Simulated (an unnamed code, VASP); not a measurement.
# Cross-check of HfS2 between VASP and the unnamed code, part 2 of 2

Aim: how closely do two programs agree when they are given the same cell, functional and k mesh? The cell is taken from a series of runs on this material, whose earlier steps may have relaxed, scaled, displaced or heated it; both programs get it as it stands.

VASP 6.6.1 and the unnamed code.

So far: The structure; VASP: zone-centre phonons, PBE with D3(BJ).

### Step 3. The unnamed code: zone-centre phonons, PBE with D3(BJ)

Level of this step: the unnamed code beside VASP: Kohn-Sham DFT, plane waves, PBE with D3(BJ) (unnamed code).

The unnamed code runs on its PAW soft_1 files.

The same cell, functional and mesh now go to the unnamed code, which takes its cutoff from its data sets.

File input.yaml:

```yaml
crystal:
  lattice:
    - [3.6251121061, 0.0, 0.0]
    - [-1.812556053, 3.1394391755, 0.0]
    - [0.0, 0.0, 5.9356996554]
  atoms:
    - { symbol: S, position: [0.6666666667, 0.3333333333, 0.7552559154] }
    - { symbol: S, position: [0.3333333333, 0.6666666667, 0.2447440846] }
    - { symbol: Hf, position: [0.0, 0.0, 0.0] }
kpoints:
  mp_grid: { grid: [9, 9, 6] }
hamiltonian:
  xc: pbe
  dispersion: d3bj
  pseudopotentials: { kind: paw, paw: { folder: soft_1 } }
scf:
  occupations: { method: fixed }
output:
  eigenvalues: true
phonons:
  method: dfpt
  dielectric: true
  rigid_motions: translations
```

Command:

```
$ dft run input.yaml --threads 4 --pin off --max-ram 10240MiB --backend cpu --events-out ev --progress --plain --runs-dir out
```

Numbers of over 12 decimals in the logs are rounded to 6 here.

What it wrote:

```text
Engine: dft, aarch64-unknown-linux-gnu
Pseudopotentials: kind: paw
Pseudopotential: S, paw, valence charge 6, recommended cutoff 420 eV (normal), soft_1/S.paw
Pseudopotential: Hf, paw, valence charge 26, recommended cutoff 420 eV (normal), soft_1/Hf.paw
Functional definition: PBE
  parameter kappa = 0.804
  parameter beta = 0.066725
  exchange = pbe_x(kappa = kappa, mu = beta*pi^2/3)
  correlation = pbe_c(beta = beta)
Crystal: 3 atoms, lattice volume = 67.553 Å³
Basis set: ecut = 420 eV, 1315 PW (Γ), exchange–correlation on 50×50×80 points (8 copies of the dense FFT grid, shifted against one another)
Bands: 23, of which v1, the nominal top of the filled ones, is band 19 counted from 1 (18 counted from 0)
Symmetry: 12 space group operations
k-points: 140 of 486 (irreducible under 2 space group operations, time reversal used)
Non-local potential: S, projectors of the file, l = 0: 2, l = 1: 2, l = 2: 1
Non-local potential: Hf, projectors of the file, l = 0: 3, l = 1: 2, l = 2: 2, l = 3: 3
PAW form: soft (Blöchl's): semilocal exchange-correlation on the pseudo side does not see the compensation charge
PAW one-centre angular grid: S, 110 points (default); XC on 64 Gauss nodes
PAW one-centre angular grid: Hf, 590 points (default); XC on 64 Gauss nodes
Initial density: superposition of atomic densities (chi_scale 0.1, normalization cell, long waves kept (reshape's long-wave potential 0.08 eV rms))
Initial wavefunctions: pseudopotential atomic-orbital guess
Functional: x = pbe(κ = 0.804, μ = 0.219515), c = pbe(β = 0.066725)
SCF iter   1: F=—  HF=-17533.513209 eV  |F-HF|=—  |Δ(HF+E_count)|=         —  Δρ=5.94e-2  dr2=7.00e0  ethr=3.10e-3  ⟨swp⟩=4.8  Hψ=12674  notcnv=0  defer=255
preconditioner: auto → Resta (q_TF=auto, 2.479 Å⁻¹)  ε∞=5.0  [insulator: Δε(μ)=0.485 eV  Ē_g=12.361 eV  n_scr=22 (ndim 8)  ℏωp=24.7 eV  f_vac=0.026  ε∞_Penn≈5.0]
SCF iter   2: F=—  HF=-17532.183991 eV  |F-HF|=—  |Δ(HF+E_count)|=    1.33e0  Δρ=2.38e-2  dr2=6.26e-1  ethr=3.10e-3  ⟨swp⟩=3.1  Hψ=7204  notcnv=0  defer=237
SCF iter   3: F=—  HF=-17532.018685 eV  |F-HF|=—  |Δ(HF+E_count)|=   1.65e-1  Δρ=1.18e-2  dr2=1.33e-1  ethr=1.65e-3  ⟨swp⟩=2.0  Hψ=5612  notcnv=0  defer=262
SCF iter   4: F=—  HF=-17531.994138 eV  |F-HF|=—  |Δ(HF+E_count)|=   2.45e-2  Δρ=5.58e-3  dr2=2.15e-2  ethr=3.51e-4  ⟨swp⟩=2.0  Hψ=6178  notcnv=0  defer=267
SCF iter   5: F=—  HF=-17531.995650 eV  |F-HF|=—  |Δ(HF+E_count)|=   1.51e-3  Δρ=1.88e-3  dr2=2.65e-3  ethr=5.66e-5  ⟨swp⟩=2.0  Hψ=5568  notcnv=0  defer=274
SCF iter   6: F=—  HF=-17531.997215 eV  |F-HF|=—  |Δ(HF+E_count)|=   1.56e-3  Δρ=4.55e-4  dr2=1.80e-4  ethr=6.98e-6  ⟨swp⟩=2.0  Hψ=5602  notcnv=0  defer=276
SCF iter   7: F=—  HF=-17531.997537 eV  |F-HF|=—  |Δ(HF+E_count)|=   3.22e-4  Δρ=1.18e-4  dr2=1.82e-5  ethr=4.73e-7  ⟨swp⟩=2.0  Hψ=6004  notcnv=0  defer=226
SCF iter   8: F=—  HF=-17531.997572 eV  |F-HF|=—  |Δ(HF+E_count)|=   3.55e-5  Δρ=3.00e-5  dr2=6.72e-7  ethr=4.80e-8  ⟨swp⟩=2.0  Hψ=5322  notcnv=0  defer=139
SCF iter   9: F=—  HF=-17531.997574 eV  |F-HF|=—  |Δ(HF+E_count)|=   1.95e-6  Δρ=8.92e-6  dr2=7.44e-8  ethr=1.77e-9  ⟨swp⟩=2.1  Hψ=5889  notcnv=0  defer=56
SCF iter  10: F=—  HF=-17531.997574 eV  |F-HF|=—  |Δ(HF+E_count)|=   1.93e-7  Δρ=2.71e-6  dr2=8.95e-9  ethr=1.96e-10  ⟨swp⟩=2.0  Hψ=5323  notcnv=0  defer=56
SCF iter  11: F=—  HF=-17531.997574 eV  |F-HF|=—  |Δ(HF+E_count)|=   8.65e-9  Δρ=1.26e-6  dr2=2.24e-9  ethr=2.36e-11  ⟨swp⟩=2.0  Hψ=5320  notcnv=0  defer=56
SCF iter  12: F=—  HF=-17531.997574 eV  |F-HF|=—  |Δ(HF+E_count)|=  4.66e-10  Δρ=3.17e-7  dr2=1.09e-10  ethr=5.89e-12  ⟨swp⟩=2.5  Hψ=5019  notcnv=0  defer=56
SCF iter  13: F=-17531.997574 eV  HF=-17531.997574 eV  |F-HF|=1.09e-11  |Δ(HF+E_count)|=  6.91e-11  Δρ=7.44e-8  dr2=4.31e-12  ethr=1.00e-12  ⟨swp⟩=11.6  Hψ=21780  notcnv=0
SCF 1 converged in 13 iterations: F = -17531.997574 eV  dr2 = 4.31e-12
  greatest PAW one-centre occupation: 0.999 electrons in one spin orbital (limit 2), on the Hf atom at site 2 (counted from 0), in its partial waves of l = 0
NSCF: frozen V_eff on 4 k-points
DFPT response loops at Γ: preconditioner auto → Resta (q_TF=auto, 2.479 Å⁻¹)  ε∞=7.5 (no band partly filled); β = 1.00, the filter's whole step (`scf.mixing.beta` (0.50) is not read by the response loops at its default; to damp them type it under 1.00, their step now; it binds the ground state too); Broyden in place of MSR1
── the response to a field inside a basis, on 12×12×8 k-points: an SCF that follows is theirs, and a resumed run solves both again ──
Bands: 20, of which v1, the nominal top of the filled ones, is band 19 counted from 1 (18 counted from 0)
k-points: 312 of 1152 (irreducible under 4 space group operations)
Initial density: handed on by an earlier stage of this run
Initial wavefunctions: pseudopotential atomic-orbital guess (no wavefunctions were taken with the density)
Eigensolver: Dense (312 Hₖ)
SCF iter   1: F=—  HF=-17531.993811 eV  |F-HF|=—  |Δ(HF+E_count)|=         —  Δρ=1.08e-4  dr2=3.95e-6  ethr=1.00e-1
preconditioner: auto → Resta (q_TF=auto, 2.479 Å⁻¹)  ε∞=7.1  [insulator: Δε(μ)=1.089 eV  Ē_g=10.036 eV  n_scr=22 (ndim 8)  ℏωp=24.7 eV  f_vac=0.075  ε∞_Penn≈7.1]
SCF iter   2: F=—  HF=-17531.993810 eV  |F-HF|=—  |Δ(HF+E_count)|=   9.86e-7  Δρ=7.23e-5  dr2=2.16e-6  ethr=1.04e-8
SCF iter   3: F=—  HF=-17531.993810 eV  |F-HF|=—  |Δ(HF+E_count)|=   3.20e-7  Δρ=3.24e-5  dr2=2.32e-7  ethr=5.69e-9
SCF iter   4: F=-17531.993810 eV  HF=-17531.993810 eV  |F-HF|=1.75e-8  |Δ(HF+E_count)|=   1.88e-7  Δρ=8.56e-6  dr2=2.17e-8  ethr=6.12e-10
SCF 1 converged in 4 iterations: F = -17531.993810 eV  dr2 = 2.17e-8
DFPT response loops at Γ: preconditioner auto → Resta (q_TF=auto, 2.479 Å⁻¹)  ε∞=7.4 (no band partly filled); β = 1.00, the filter's whole step (`scf.mixing.beta` (0.50) is not read by the response loops at its default; to damp them type it under 1.00, their step now; it binds the ground state too); Broyden in place of MSR1
WARN: field response: ε∞ stands inside a basis, on 12×12×8 points; the force constants stand on the 9×9×6 k-mesh, whose period is 13.37 times the interband length at k = (0.0000, 0.0000, 0.1667), direct gap 2.063 eV, under 14: take them and everything formed from them as unconverged, and compare with a denser kpoints.mp_grid
SCF converged after 13 iterations
Free energy (F): -17531.997574 eV
Harris-Foulkes:  -17531.997574 eV  (|F-HF|=1.09e-11)
Internal energy: -17531.997574 eV  (E = F + TS)
E sigma→0 (E₀):  -17531.997574 eV
Fermi energy:    8.335387 eV
--- Per-component energies (eV) ---
  E_band       = -235.962355
  E_kinetic    = 616.157340
  E_local      = -9530.769343  (includes V_loc(G=0)·N_el)
  E_nonlocal   = 130.023980
  E_hartree    = 4523.492152
  E_xc         = -443.932327
  E_vxc        = -419.611289  (∫ρ·V_xc dr)
  E_paw        = -8914.763430  (= ΣΔE_a)
  E_vpaw       = -78.747206  (= ΣTr[D̂ρ^β])
  E_aug_tail   = 0.000083  (compensation charges beyond the density's cutoff)
  E_ewald      = -3911.227936
  E_disp       = -0.978093  (pairwise vdW)
  E_smearing   = -0.000000  (= −TS)
  E_closure    = -0.000000  (closes the sum)
  Σ components = -17531.997574   (vs F -17531.997574, Δ=0.00e0)
--- Band table (eV; the first three rows and the last of 140) ---
  k-point 0: bands = [... 15 lower, 5.5874, 8.2734, 8.2734, 8.3214, 10.3149, 10.3149, 10.8954, 13.7055]
  k-point 1: bands = [... 15 lower, 5.5966, 7.8858, 8.2417, 8.2417, 10.3051, 10.3051, 11.0168, 13.8000]
  k-point 2: bands = [... 15 lower, 5.6155, 7.0363, 8.1791, 8.1791, 10.2851, 10.2851, 11.1463, 14.0014]
  k-point 139: bands = [... 15 lower, 5.8162, 6.1323, 6.3260, 7.2058, 10.8322, 10.9448, 12.4229, 13.6347]
--- Phonons (Γ-DFPT): 4 representative perturbations + reference, on 140 of 486 k-points (Σ response iterations 16) ---
  k mesh reduced under 2 symmetry operations, with k and −k counted as one. Each operation leaves every solved perturbation unchanged. A smaller set is not considered because the run solves the response to a homogeneous field
  ASR residual: 5.761e-5 → 0.000e0 eV/Å²; symmetrization residual: 4.981e-5 eV/Å²
  pairwise dispersion correction: d3bj (s6 = 1.0, s8 = 0.7875, a1 = 0.4289, a2_bohr = 4.4407), with the weights of each atom's references fixed at the reference crystal's, and the forces and stress that the weights' published response gives there kept as a pressure on the atom's counted neighbours (hamiltonian.dispersion)
  ASR residual per site (eV/Å²): 9.27e-6 9.27e-6 5.76e-5
  Γ frequencies (cm⁻¹): 0.00 0.00 0.00 146.24 146.24 254.12 254.12 301.43 323.96
  ε∞ (high-frequency dielectric tensor):
       10.175570    -0.000000     0.000000
       -0.000000    10.175570    -0.000000
        0.000000    -0.000000     5.102973
  ε⁰ (static dielectric tensor: ions relaxed, cell fixed):
       42.606085    -0.000000     0.000000
       -0.000000    42.606085     0.000000
        0.000000     0.000000     5.681474
  ε⁰ − ε∞ (ionic part):
       32.430515    -0.000000     0.000000
       -0.000000    32.430515     0.000000
        0.000000     0.000000     0.578501
  softest optical mode at Γ: 146.24 cm⁻¹; the repairs (sum rule, projections) moved no ω² at Γ by more than (1.97 cm⁻¹)²
  Born effective charges Z* (e; rows j = field, columns β = displacement):
    site 0:
        -3.35089    0.00000   -0.00000
         0.00000   -3.35089   -0.00000
        -0.00000   -0.00000   -0.92250
    site 1:
        -3.35089    0.00000   -0.00000
         0.00000   -3.35089   -0.00000
        -0.00000   -0.00000   -0.92250
    site 2:
         6.70178   -0.00000    0.00000
        -0.00000    6.70178    0.00000
         0.00000    0.00000    1.84501
  Z* charge neutrality: 2.995e-3 e pre-enforcement
  solved inside a basis spanned on kpoints, on 12×12×8 k-points, its susceptibility summed on 16×16×8: ε∞ is read to err by 3.7e-2, Z* by 4.4e-2 e (field_mesh: kpoints solves on kpoints); Z* is corrected for what the basis lacks
  optical modes at Γ without the LO–TO term, one row a degenerate level:
      ω (cm⁻¹)  modes    IR ((D/Å)²/amu)
        146.24      2            43.9316
        254.12      2             0.0000
        301.43      1             1.6648
        323.96      1             0.0000
  optical modes at Γ + LO–TO along q̂ = [1.0000, 0.0000, 0.0000]:
      ω (cm⁻¹)  modes    IR ((D/Å)²/amu)
        146.24      1            21.9658
        254.12      2             0.0000
[...]
optical modes at Γ + LO–TO along q̂ = [0.0000, 1.0000, 0.0000]:
      ω (cm⁻¹)  modes    IR ((D/Å)²/amu)
[...]
254.12      2             0.0000
        299.23      1            21.9658
        301.43      1             1.6648
        323.96      1             0.0000
  optical modes at Γ + LO–TO along q̂ = [0.0000, 0.0000, 1.0000]:
      ω (cm⁻¹)  modes    IR ((D/Å)²/amu)
        146.24      2            43.9316
        254.12      2             0.0000
        318.06      1             1.6648
        323.96      1             0.0000
```

The job ended after 1.8 min (4 threads of Arm Neoverse V1, shared host; peak memory 1.6 GiB).

In the SCF lines HF is the Harris–Foulkes energy and dr2 the Hartree energy of the density residual, in eV; the loop may stop once dr2 is under the threshold and the program's other checks hold. Hψ counts applications of the Hamiltonian.

### Step 4. Differences

Known differences besides the potentials themselves: fixed occupations in the unnamed code, narrow Gaussian smearing in VASP; the data sets hold 38 valence electrons in the unnamed code (on its PAW soft_1 files) and 22 in VASP; the cutoff is 420 eV in the unnamed code and 500 eV in VASP; the unnamed code takes the dispersion share of the force constants at frozen C6 weights, VASP differentiates the full forces; VASP uses finite displacements, the unnamed code perturbation theory. Total energies have different zeros and are not compared.

Both answers:

```tsv
quantity	unnamed code	VASP	difference
optical mode 1 to 2 (cm⁻¹)	146.2	143.9	+1.60 %
optical mode 3 to 4 (cm⁻¹)	254.1	253.2	+0.37 %
optical mode 5 (cm⁻¹)	301.4	301.7	-0.09 %
optical mode 6 (cm⁻¹)	324.0	323.9	+0.03 %
```

Modes are paired by rising frequency, not by their patterns, so a pair may set unlike modes beside each other; they are those without the splitting of longitudinal modes.

### Step 5. What came out

```yaml
r_m_s_difference_of_the_optical_zone_centre_modes_each_program_s_sorted_by_frequency_zone_centre_phonons_pbe_with_d3_bj: 1.4 cm⁻¹
difference_in_optical_mode_1_to_2_zone_centre_phonons_pbe_with_d3_bj: +1.6 %
```

**Reading.** The r.m.s. difference of the optical zone-centre modes, each program's sorted by frequency is 1.4 cm⁻¹ (zone-centre phonons, PBE with D3(BJ)). The data sets hold unlike numbers of valence electrons (38 in the unnamed code and 22 in VASP), so part of the differences may come from the potentials. Among the rows given in per cent, the largest difference of the zone-centre phonons, PBE with D3(BJ) pair is in optical mode 1 to 2, +1.6 %. How closely two codes agree says nothing of how well the functional describes the real material.

[Lines on the potential files, build, host, timing and source positions are cut from VASP's logs without a mark.]

[Logs are printed without paths, hosts, clocks, repeated set-up lines and the standing remarks that a program may print on its own settings, such as how far it seeks lower states.]

[Hosts, paths, dates, database ids (printed as entryN), source tags and the programs' standing remarks are cut or masked in the printed files.]

[VASP runs that did not converge can be left out without a line of their own.]
